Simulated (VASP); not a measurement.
## A VASP study of FePSe3 (r2SCAN): structure first, properties next

Aim: relax FePSe3 with r2SCAN, compute its properties on that cell and hold them against experiment. The steps: relaxing cell and atoms (r2SCAN), second relaxation, density, ELF and potential (r2SCAN), bands along the symmetry lines (r2SCAN), density of states (r2SCAN) and vibrations at Γ (r2SCAN). The start is a computed cell from the Materials Project.

Main program and level: VASP 6.6.1; r2SCAN, spin-polarised from a ferromagnetic start; plane waves and PAW (Fe, P, Se).

**What experiment says.**

For FePSe3, trigonal layered MPX3 (CVT-grown crystals, 300 K), “Insulator-metal-superconductor transition in medium-entropy van der Waals compound MEPSe3 (ME=Fe, Mn, Cd, and In) under high pressures” (2022, arxiv:2207.08589) gives, by powder XRD, Rietveld: lattice constant a (a, hexagonal setting, undoped end member) 6.26 Å [endpoint of a range quoted for the four-sample series]; lattice constant c (c, hexagonal setting, undoped end member) 19.8 Å [endpoint of a range quoted for the four-sample series, given to only 0.1 Å].

Most raw output is cut from this account.

## 1. The structure

Before any relaxation, the start is as follows. It takes space group R-3 (No. 148, trigonal). Conventional cell: a = 6.166 Å, b = 6.166 Å, c = 19.038 Å, α = 90.00°, β = 90.00°, γ = 120.00°. Nearest to Fe lie 6 Se at 2.40 to 2.41 Å. P has 1 P at 2.17 Å and 3 Se at 2.35 Å nearest. Nearest to Se lie 1 P at 2.35 Å and 2 Fe at 2.40 to 2.41 Å. Farther neighbours and most contacts between anions are not listed.

## 2. Relaxing cell and atoms (r2SCAN)

The start need not lie at this functional's minimum. ISIF = 3 frees volume, shape and positions, and EDIFFG sets the threshold on forces and stress at which the search stops. r2SCAN adds the kinetic-energy density, costs more than a GGA and is run with LASPH.

INCAR reads:

```
SYSTEM = FePSe3
PREC = Accurate
ENCUT = 400
EDIFF = 1E-06
NELM = 100
ISMEAR = 0
SIGMA = 0.05
LREAL = .FALSE.
ALGO = Normal
METAGGA = R2SCAN
LASPH = .TRUE.
NBANDS = 50
ISPIN = 2
MAGMOM = 3 3 0 0 0 0 0 0 0 0
LMAXMIX = 4
LORBIT = 11
LWAVE = .FALSE.
LCHARG = .FALSE.
KPAR = 8
IBRION = 2
NSW = 60
ISIF = 3
EDIFFG = -0.01
```

POSCAR reads:

```
FePSe3
1.0
    3.0830958200      1.7800262016      6.3460730530
   -3.0830958200      1.7800262016      6.3460730530
    0.0000000000     -3.5600524032      6.3460730530
Fe P Se
2 2 6
Direct
    0.1645080000      0.1645080000      0.1645080000
    0.8354920000      0.8354920000      0.8354920000
    0.4429760000      0.4429760000      0.4429760000
    0.5570240000      0.5570240000      0.5570240000
    0.7986000000      0.0457630000      0.4308700000
    0.0457630000      0.4308700000      0.7986000000
    0.4308700000      0.7986000000      0.0457630000
    0.2014000000      0.9542370000      0.5691300000
    0.9542370000      0.5691300000      0.2014000000
    0.5691300000      0.2014000000      0.9542370000
```

KPOINTS reads:

```
Automatic mesh
0
Gamma
5 5 5
0 0 0
```

Potentials, in the order of the species: Fe, P and Se (PBE family, release 64).

Launch:

```sh
> mpirun -np 8 vasp_std
```

The job ended after 74 min (8 MPI ranks of Intel Xeon 6975P-C (Granite Rapids), shared host; peak memory 5.2 GiB; 8.6 h of CPU time).

The magnetic state follows from one typed start and may not be the lowest. Experiment finds antiferromagnetic order in this phase (below 122 K, arxiv:2207.08589), so this ferromagnetic run describes another state. The bonds form layers, held to each other by dispersion, which r2SCAN holds only at short range, so the spacing between them may come out too wide. This mesh shows a gap, but another run on the same cell finds none, so it misses the points where the bands meet. The PAW data sets were made with PBE, which is usual practice but a small mismatch for other functionals. After so large a change of volume the plane waves of the start cell no longer fit, so the final stress carries a basis-set error. The run keeps the 6 symmetry operations of its start, so it cannot find a distortion of lower symmetry.

The steps of the relaxation (22 of 42):

| step | energy less that of the first step (eV) | largest force (eV/Å) | pressure (GPa) | volume (Å³) |
| --- | --- | --- | --- | --- |
| 1 | 0.0000 | 0.7793 | 2.99 | 208.96 |
| 3 | -0.1344 | 0.5764 | -0.89 | 217.93 |
| 5 | -0.3896 | 0.7310 | -1.02 | 218.93 |
| 7 | -0.3849 | 3.0524 | 7.67 | 221.84 |
| 9 | -1.0053 | 1.8458 | 4.20 | 220.51 |
| 11 | -1.0576 | 2.0006 | 4.13 | 222.31 |
| 13 | -1.1064 | 1.9946 | 3.76 | 223.76 |
| 15 | -1.3828 | 1.3030 | 0.70 | 230.90 |
| 17 | -1.4431 | 0.6867 | -1.21 | 236.27 |
| 19 | -1.4874 | 0.0885 | -0.53 | 233.92 |
| 21 | -1.4926 | 0.2041 | -0.23 | 232.93 |
| 22 | -1.4977 | 0.1101 | -0.08 | 232.49 |
| 24 | -1.5022 | 0.1231 | 0.26 | 231.58 |
| 26 | -1.5054 | 0.0489 | -0.26 | 232.46 |
| 28 | -1.5063 | 0.0328 | -0.06 | 232.00 |
| 30 | -1.5065 | 0.0416 | -0.02 | 231.73 |
| 32 | -1.5065 | 0.0488 | 0.03 | 231.69 |
| 34 | -1.5067 | 0.0233 | 0.04 | 231.66 |
| 36 | -1.5068 | 0.0122 | 0.06 | 231.58 |
| 38 | -1.5068 | 0.0190 | -0.04 | 231.94 |
| 40 | -1.5068 | 0.0137 | -0.02 | 231.83 |
| 42 | -1.5070 | 0.0069 | 0.02 | 232.09 |

| conventional cell, symmetrised | before | after | change |
| --- | --- | --- | --- |
| a (Å) | 6.166 | 6.267 | +1.6 % |
| b (Å) | 6.166 | 6.267 | +1.6 % |
| c (Å) | 19.038 | 20.468 | +7.5 % |
| volume (Å³/atom) | 20.90 | 23.21 | +11.1 % |

The atoms that moved most (Å, as changes of fractional coordinates times the final cell):

| atom | dx | dy | dz | length |
| --- | --- | --- | --- | --- |
| Se9 | -0.140 | -0.180 | 0.105 | 0.251 |
| Se6 | 0.140 | 0.180 | -0.105 | 0.251 |
| Se8 | 0.226 | -0.032 | 0.105 | 0.251 |
| Se5 | -0.226 | 0.032 | -0.105 | 0.251 |
| Se10 | -0.085 | 0.212 | 0.105 | 0.251 |
| Se7 | 0.085 | -0.212 | -0.105 | 0.251 |
| P3 | 0.000 | 0.000 | 0.067 | 0.067 |
| P4 | 0.000 | 0.000 | -0.067 | 0.067 |

The relaxed structure:

```xyz
10
Lattice="3.1337 1.8093 6.8225 -3.1337 1.8093 6.8225 0.0000 -3.6185 6.8225" Properties=species:S:1:pos:R:3 pbc="T T T"
Fe    0.0000    0.0000    3.4120
Fe    0.0000    0.0000   17.0556
P     0.0000    0.0000    9.1339
P     0.0000    0.0000   11.3337
Se    2.1333    0.0003    8.5958
Se   -1.0664   -1.8476    8.5958
Se   -1.0669    1.8473    8.5958
Se   -2.1333   -0.0003   11.8718
Se    1.0664    1.8476   11.8718
Se    1.0669   -1.8473   11.8718
```

This step gave:

```
electrons                                         : 62
bands                                             : 50
irreducible k-points                              : 23
symmetry operations                               : 6
free energy (TOTEN)                               : -134.9732 eV
energy at zero smearing                           : -134.9710 eV
Fermi energy                                      : 3.607 eV
pressure                                          : 0.01786 GPa
moment of the cell, from the last line of the log : 8 μB
SCF cycles over all ionic steps                   : 363
```

Spin moment in the PAW sphere by atom:

| atom | spin moment in the PAW sphere (μB) |
| --- | --- |
| Fe1 | 3.50 |
| Fe2 | 3.50 |
| P3 | -0.01 |
| P4 | -0.01 |
| Se5 | 0.10 |
| Se6 | 0.10 |
| Se7 | 0.10 |
| Se8 | 0.10 |
| Se9 | 0.10 |
| Se10 | 0.10 |

It ends with a largest force of 0.007 eV/Å and a pressure of 0.02 GPa.

## 3. Second relaxation

The basis stayed that of the start cell while the cell moved. A rerun from the cell reached resets it; the error of the finite cutoff stays. The mesh changes with the cell too.

INCAR is that of step 2.

POSCAR reads:

```
FePSe3
1.0
    3.1337250483      1.8092555378      6.8225313530
   -3.1337237818      1.8092577314      6.8225313530
   -0.0000012665     -3.6185132692      6.8225313530
Fe P Se
2 2 6
Direct
    0.1667007289      0.1667007289      0.1667007289
    0.8332992711      0.8332992711      0.8332992711
    0.4462636254      0.4462636254      0.4462636254
    0.5537363746      0.5537363746      0.5537363746
    0.7603686243      0.0796234586      0.4199145506
    0.0796234586      0.4199145506      0.7603686243
    0.4199145506      0.7603686243      0.0796234586
    0.2396313757      0.9203765414      0.5800854494
    0.9203765414      0.5800854494      0.2396313757
    0.5800854494      0.2396313757      0.9203765414
```

KPOINTS reads:

```
Automatic mesh
0
Gamma
4 4 4
0 0 0
```

Launch:

```sh
> mpirun -np 8 vasp_std
```

It took 2.9 min on 8 MPI ranks; peak memory 4.6 GiB.

Little changed from the start: no atom moved by 0.005 Å and no cell edge by 0.1 %.

Numbers from this step:

```yaml
irreducible_k_points: 14
free_energy_toten: -134.9824 eV
energy_at_zero_smearing: -134.9796 eV
fermi_energy: 3.581 eV
pressure: 0.03861 GPa
moment_of_the_cell_from_the_last_line_of_the_log: 8.000 μB
scf_cycles_over_all_ionic_steps: 19
```

It ends with a largest force of 0.010 eV/Å and a pressure of 0.04 GPa. The volume moved by under 0.01 %: the run met its threshold at the first step.

## 4. Density, ELF and potential (r2SCAN)

The relaxed cell gets a fresh self-consistent run, on a basis set for its own volume, to fix the density and to check the remaining stress.

Edit INCAR of step 3 so:

```diff
@@ -17,7 +17,5 @@
 LWAVE = .FALSE.
-LCHARG = .FALSE.
-KPAR = 8
-IBRION = 2
-NSW = 60
-ISIF = 3
-EDIFFG = -0.01
+LCHARG = .TRUE.
+ISIF = 2
+LELF = .TRUE.
+LVHAR = .TRUE.
```

POSCAR is that of step 3.

KPOINTS is that of step 3.

Launch:

```sh
> mpirun -np 8 vasp_std
```

The job ended after 2.8 min (8 MPI ranks; peak memory 1.6 GiB).

With spin, VASP writes an ELF for each channel.

This step gave:

```
SCF cycles : 19
bands      : 56
pressure   : 0.03750 GPa
```

Valence electrons inside each PAW sphere by angular momentum. Sphere charges, by row:

| atom | s (e) | p (e) | d (e) | tot (e) |
| --- | --- | --- | --- | --- |
| Fe1 | 0.308 | 0.334 | 6.02 | 6.662 |
| Fe2 | 0.308 | 0.334 | 6.02 | 6.662 |
| P3 | 1.008 | 1.402 | 0 | 2.41 |
| P4 | 1.008 | 1.402 | 0 | 2.41 |
| Se5 | 1.475 | 2.371 | 0.05 | 3.896 |
| Se6 | 1.475 | 2.371 | 0.05 | 3.896 |
| Se7 | 1.475 | 2.371 | 0.05 | 3.896 |
| Se8 | 1.475 | 2.371 | 0.05 | 3.896 |
| Se9 | 1.475 | 2.371 | 0.05 | 3.896 |
| Se10 | 1.475 | 2.371 | 0.05 | 3.896 |

Spin density in the ac plane of the cell as run, not the conventional one, at fractional y = 0.420, with atoms of P and Se within 0.2 Å of it.

Ten even steps from '0' (-1.13 × 1e-2 e/Å³) to '9' (2.89 × 1e-2 e/Å³), each cell a mean:
```
2233322367654333333332
5322222358875433333345
8863222246876543333346
5798422235665543333334
3049842223443454333334
5204864323332244433334
5643564332332134433333
4566433333333223433333
3455532123333333343333
3334442112333333344433
3333343212333333345554
4333333332223323345676
7433333333222332335789
9643333333322332234589
8753333333333333222357
5653332333333333222233
2333333333333433222222
3222223333333333322223
4432223333333333322123
4543223344333333322112
2453212455433333322211
```
Columns run along a (7.7 Å), rows up along c (7.7 Å). Atoms in or near the plane, at fractional coordinates: P at (0.45, 0.45), Se at (0.08, 0.76).

Valence density in the ac plane of the cell as run, not the conventional one, at fractional y = 0.420, with atoms of P and Se within 0.2 Å of it. It is the smooth field of the valence electrons, not physical close to the nuclei.

Ten even steps from '0' (0.01 e/Å³) to '9' (0.83 e/Å³), each cell a mean:
```
3211001123321000000123
7531001134543100001246
9974100124665210000268
7587310013676420000259
8117631013588631000138
9614852112489742000014
5987985322469963100001
1478998644457874200000
0124679986666765310000
0001246986787655421000
0000013671277544432210
1000001353047532333332
3100000135557531123565
6310000013577531112578
8631000001245431001368
8742000000012221001247
6642100000001111000124
3432100000000000000012
1222100000000000000001
1111100110000000000001
1111101122100000000111
```
Columns run along a (7.7 Å), rows up along c (7.7 Å). Atoms in or near the plane, at fractional coordinates: P at (0.45, 0.45), Se at (0.08, 0.76).

Electrostatic potential energy in the ac plane of the cell as run, not the conventional one, at fractional y = 0.420, with atoms of P and Se within 0.2 Å of it. With pseudopotentials it is smooth inside the atoms' cores, unlike the true potential.

Values in eV, 11 rows by 16 columns, each cell a mean:
```
 -6   0   2   2   3   2  -1  -3   0   3   4   5   4   2  -3  -8
-43 -32  -9   2   3   2  -1  -6 -10  -3   2   4   4   3  -4 -34
-39 -28 -41 -15   1   2   0  -4  -8  -7  -2   3   4   4   2 -14
 -9 -31 -44 -34  -7  -3  -2  -4 -13 -21 -10  -1   3   4   5   3
  4   2  -5  -8  -8 -21 -31 -17  -9 -22 -27  -9  -1   3   4   5
  4   5   4   3  -1 -21 -48 -49 -35  -9  -8  -7  -3   0   1   3
  0   3   5   4   3  -1 -20 -44 -49 -28  -4   0   0  -2  -6  -6
-14  -2   3   4   4   4   2  -5 -15 -13  -4   1   2   1  -5 -16
 -8  -5   0   3   4   5   4   3   2   1   1   2   3   3   2  -3
  0  -1   0   2   4   4   5   5   4   4   3   3   3   3   3   2
  1   1   1   2   3   3   3   3   4   5   4   4   4   3   2   2
```
Columns run along a (7.7 Å; values clipped at the 3rd and 97th percentile), rows up along c (7.7 Å). Atoms in or near the plane, at fractional coordinates: P at (0.45, 0.45), Se at (0.08, 0.76).

In this run the pressure is 0.04 GPa, small enough to go on.

## 5. Bands along the symmetry lines (r2SCAN)

The mesh alone shows little of the dispersion and can miss band extrema, so KPOINTS_OPT adds a path through the symmetry points after the self-consistent cycle.

INCAR reads:

```
SYSTEM = FePSe3
PREC = Accurate
ENCUT = 400
EDIFF = 1E-06
NELM = 100
ISMEAR = 0
SIGMA = 0.05
LREAL = .FALSE.
ALGO = Normal
METAGGA = R2SCAN
LASPH = .TRUE.
NBANDS = 65
ISPIN = 2
MAGMOM = 3.496 3.496 -0.01 -0.01 0.098 0.098 0.098 0.098 0.098 0.098
LMAXMIX = 4
LORBIT = 11
LWAVE = .FALSE.
LCHARG = .FALSE.
KPAR = 8
```

POSCAR is that of step 4.

KPOINTS is that of step 4.

KPOINTS_OPT reads:

```
Line mode
12
Line-mode
Reciprocal
  0.00000000   0.00000000   0.00000000 GAMMA
  0.50000000   0.00000000   0.00000000 L

  0.50000000   0.00000000   0.00000000 L
  0.50000000   0.21354995  -0.21354995 B1

  0.78645005   0.50000000   0.21354995 B
  0.50000000   0.50000000   0.50000000 Z

  0.50000000   0.50000000   0.50000000 Z
  0.00000000   0.00000000   0.00000000 GAMMA

  0.00000000   0.00000000   0.00000000 GAMMA
  0.35677497   0.00000000  -0.35677497 X

  0.64322503   0.35677497   0.00000000 Q
  0.50000000   0.50000000   0.00000000 F

  0.50000000   0.50000000   0.00000000 F
  0.64322503   0.64322503   0.21354995 P1

  0.64322503   0.64322503   0.21354995 P1
  0.50000000   0.50000000   0.50000000 Z

  0.50000000   0.00000000   0.00000000 L
  0.78645005   0.35677497   0.35677497 P
```

Launch:

```sh
> mpirun -np 8 vasp_std
```

The job ended after 13 min (8 MPI ranks; peak memory 5.2 GiB; 1.7 h of CPU time).

The k-mesh is coarse for a metal. Spin-orbit coupling is off here; it would split degenerate levels.

Numbers from this step:

```yaml
bands: 65
pressure: 0.03887 GPa
metallic: yes
```

Spin up. The electronic bands at the labelled points (eV, zero at the Fermi level; v1 is the highest filled band, c1 the lowest empty one):

| point | v4 | v3 | v2 | v1 | c1 | c2 | c3 | c4 |
| --- | --- | --- | --- | --- | --- | --- | --- | --- |
| Γ | -1.17 | -1.17 | -0.48 | -0.48 | 1.50 | 1.83 | 2.56 | 2.56 |
| 0.45 of the way | -1.23 | -1.03 | -0.94 | -0.57 | 2.02 | 2.12 | 2.64 | 2.81 |
| L | -1.45 | -1.16 | -0.81 | -0.53 | 1.90 | 2.00 | 2.30 | 2.83 |
| 0.55 of the way | -1.47 | -1.04 | -0.90 | -0.31 | 1.42 | 1.70 | 2.37 | 2.69 |
| B1 | -1.55 | -1.16 | -0.76 | -0.30 | 1.41 | 1.72 | 2.43 | 2.64 |
| jump to B | -1.55 | -1.16 | -0.76 | -0.30 | 1.41 | 1.72 | 2.43 | 2.64 |
| 0.55 of the way | -1.51 | -1.14 | -0.94 | -0.60 | 1.93 | 2.17 | 2.83 | 3.00 |
| Z | -1.40 | -1.40 | -0.51 | -0.51 | 1.73 | 1.87 | 2.74 | 2.74 |
| 0.55 of the way | -1.30 | -1.30 | -0.48 | -0.48 | 1.59 | 1.86 | 2.61 | 2.61 |
| Γ | -1.17 | -1.17 | -0.48 | -0.48 | 1.50 | 1.83 | 2.56 | 2.56 |
| 0.45 of the way | -1.45 | -1.00 | -0.90 | -0.52 | 1.87 | 2.07 | 2.57 | 2.83 |
| X | -1.54 | -1.03 | -0.89 | -0.24 | 1.34 | 1.69 | 2.42 | 2.55 |
| jump to Q | -1.54 | -1.03 | -0.89 | -0.24 | 1.34 | 1.69 | 2.42 | 2.55 |
| 0.45 of the way | -1.60 | -1.12 | -0.70 | -0.39 | 1.58 | 1.84 | 2.42 | 2.88 |
| F | -1.65 | -1.20 | -0.59 | -0.49 | 1.78 | 1.96 | 2.52 | 3.11 |
| 0.45 of the way | -1.59 | -1.20 | -0.60 | -0.51 | 1.81 | 1.96 | 2.52 | 3.10 |
| P1 | -1.47 | -1.21 | -0.64 | -0.54 | 1.89 | 1.99 | 2.52 | 3.06 |
| 0.55 of the way | -1.33 | -1.20 | -0.98 | -0.60 | 1.98 | 2.18 | 2.80 | 2.99 |
| Z | -1.40 | -1.40 | -0.51 | -0.51 | 1.73 | 1.87 | 2.74 | 2.74 |
| jump to L | -1.45 | -1.16 | -0.81 | -0.53 | 1.90 | 2.00 | 2.30 | 2.83 |
| 0.55 of the way | -1.32 | -1.29 | -0.73 | -0.52 | 1.89 | 1.98 | 2.40 | 2.92 |
| P | -1.47 | -1.21 | -0.64 | -0.54 | 1.89 | 1.99 | 2.52 | 3.06 |

Of the projections kept (Fe, P, Se), the largest for each band there; the rest of the weight can lie on other orbitals:

| point | v4 | v3 | v2 | v1 | c1 | c2 | c3 | c4 |
| --- | --- | --- | --- | --- | --- | --- | --- | --- |
| Γ | Se 0.64 | Se 0.64 | Se 0.71 | Se 0.71 | Se 0.57 | Se 0.68 | Se 0.61 | Se 0.61 |
| L | Se 0.61 | Se 0.61 | Se 0.63 | Se 0.70 | Se 0.73 | Se 0.59 | Se 0.62 | P 0.47 |
| B1 | Se 0.55 | Se 0.62 | Se 0.66 | Se 0.73 | Se 0.70 | Se 0.54 | Se 0.59 | Se 0.59 |
| B | Se 0.55 | Se 0.63 | Se 0.66 | Se 0.73 | Se 0.70 | Se 0.54 | Se 0.59 | Se 0.59 |
| Z | Se 0.70 | Se 0.70 | Se 0.71 | Se 0.71 | Se 0.61 | Se 0.67 | Se 0.60 | Se 0.60 |
| Γ | Se 0.64 | Se 0.64 | Se 0.71 | Se 0.71 | Se 0.57 | Se 0.68 | Se 0.61 | Se 0.61 |

Spin down. Electronic bands along the path, in eV, zero at the Fermi level; # counts the bands kept:

| point | #16 | #17 | #18 | #19 | #20 | #21 | #22 | #23 |
| --- | --- | --- | --- | --- | --- | --- | --- | --- |
| Γ | -1.50 | -1.50 | -0.11 | -0.11 | 0.31 | 0.31 | 0.74 | 1.24 |
| 0.45 of the way | -1.92 | -1.77 | -0.15 | -0.11 | 0.21 | 0.42 | 0.95 | 1.21 |
| L | -2.10 | -1.66 | -0.53 | -0.13 | 0.19 | 0.55 | 1.06 | 1.13 |
| 0.55 of the way | -1.84 | -1.71 | -0.77 | -0.10 | 0.03 | 0.58 | 1.09 | 1.13 |
| B1 | -1.95 | -1.71 | -0.76 | -0.07 | -0.01 | 0.59 | 1.11 | 1.14 |
| jump to B | -1.95 | -1.71 | -0.76 | -0.07 | -0.01 | 0.59 | 1.11 | 1.14 |
| 0.55 of the way | -2.14 | -1.81 | -0.24 | -0.02 | 0.20 | 0.43 | 1.12 | 1.21 |
| Z | -1.53 | -1.53 | -0.10 | -0.10 | 0.31 | 0.31 | 0.83 | 1.24 |
| 0.55 of the way | -1.51 | -1.51 | -0.11 | -0.11 | 0.31 | 0.31 | 0.79 | 1.24 |
| Γ | -1.50 | -1.50 | -0.11 | -0.11 | 0.31 | 0.31 | 0.74 | 1.24 |
| 0.45 of the way | -1.89 | -1.79 | -0.35 | -0.01 | 0.16 | 0.47 | 0.99 | 1.19 |
| X | -1.89 | -1.65 | -0.80 | -0.08 | -0.03 | 0.59 | 1.10 | 1.14 |
| jump to Q | -1.89 | -1.65 | -0.80 | -0.08 | -0.03 | 0.59 | 1.10 | 1.14 |
| 0.45 of the way | -1.90 | -1.82 | -0.64 | -0.12 | 0.10 | 0.57 | 1.08 | 1.15 |
| F | -2.08 | -1.78 | -0.50 | -0.13 | 0.18 | 0.55 | 1.07 | 1.15 |
| 0.45 of the way | -2.06 | -1.80 | -0.49 | -0.13 | 0.18 | 0.55 | 1.07 | 1.16 |
| P1 | -1.99 | -1.85 | -0.45 | -0.12 | 0.18 | 0.54 | 1.08 | 1.19 |
| 0.55 of the way | -2.23 | -1.78 | -0.11 | -0.10 | 0.22 | 0.40 | 1.09 | 1.22 |
| Z | -1.53 | -1.53 | -0.10 | -0.10 | 0.31 | 0.31 | 0.83 | 1.24 |
| jump to L | -2.10 | -1.66 | -0.53 | -0.13 | 0.19 | 0.55 | 1.06 | 1.13 |
| 0.55 of the way | -2.04 | -1.78 | -0.50 | -0.12 | 0.19 | 0.55 | 1.06 | 1.18 |
| P | -1.99 | -1.85 | -0.45 | -0.12 | 0.18 | 0.54 | 1.08 | 1.19 |

Of the projections kept (Fe, P, Se), the largest for each band there; the rest of the weight can lie on other orbitals:

| point | #16 | #17 | #18 | #19 | #20 | #21 | #22 | #23 |
| --- | --- | --- | --- | --- | --- | --- | --- | --- |
| Γ | Se 0.80 | Se 0.80 | Fe 0.97 | Fe 0.97 | Fe 0.91 | Fe 0.91 | Fe 0.88 | Fe 0.99 |
| L | Se 0.78 | Se 0.88 | Fe 0.87 | Fe 0.92 | Fe 0.97 | Fe 0.91 | Fe 0.93 | Fe 0.92 |
| B1 | Se 0.73 | Se 0.79 | Fe 0.82 | Fe 0.94 | Fe 0.95 | Fe 0.91 | Fe 0.95 | Fe 0.91 |
| B | Se 0.73 | Se 0.79 | Fe 0.82 | Fe 0.94 | Fe 0.95 | Fe 0.91 | Fe 0.95 | Fe 0.91 |
| Z | Se 0.81 | Se 0.81 | Fe 0.97 | Fe 0.97 | Fe 0.91 | Fe 0.90 | Fe 0.81 | Fe 0.99 |
| Γ | Se 0.80 | Se 0.80 | Fe 0.97 | Fe 0.97 | Fe 0.91 | Fe 0.91 | Fe 0.88 | Fe 0.99 |

There is no gap at this level.

(Continued in part 2 of 2.)

[Lines on the potential files, build, host, timing and source positions are cut from VASP's logs without a mark.]

[Logs are printed without paths, hosts, clocks, repeated set-up lines and the standing remarks that a program may print on its own settings, such as how far it seeks lower states.]

[Hosts, paths, dates, database ids (printed as entryN), source tags and the programs' standing remarks are cut or masked in the printed files.]

[A measured line is paired with the nearest computed mode of its activity, which favours agreement.]

[In band tables of VASP the shares of atoms and orbitals are scaled to a sum of 1 inside the atoms' spheres.]
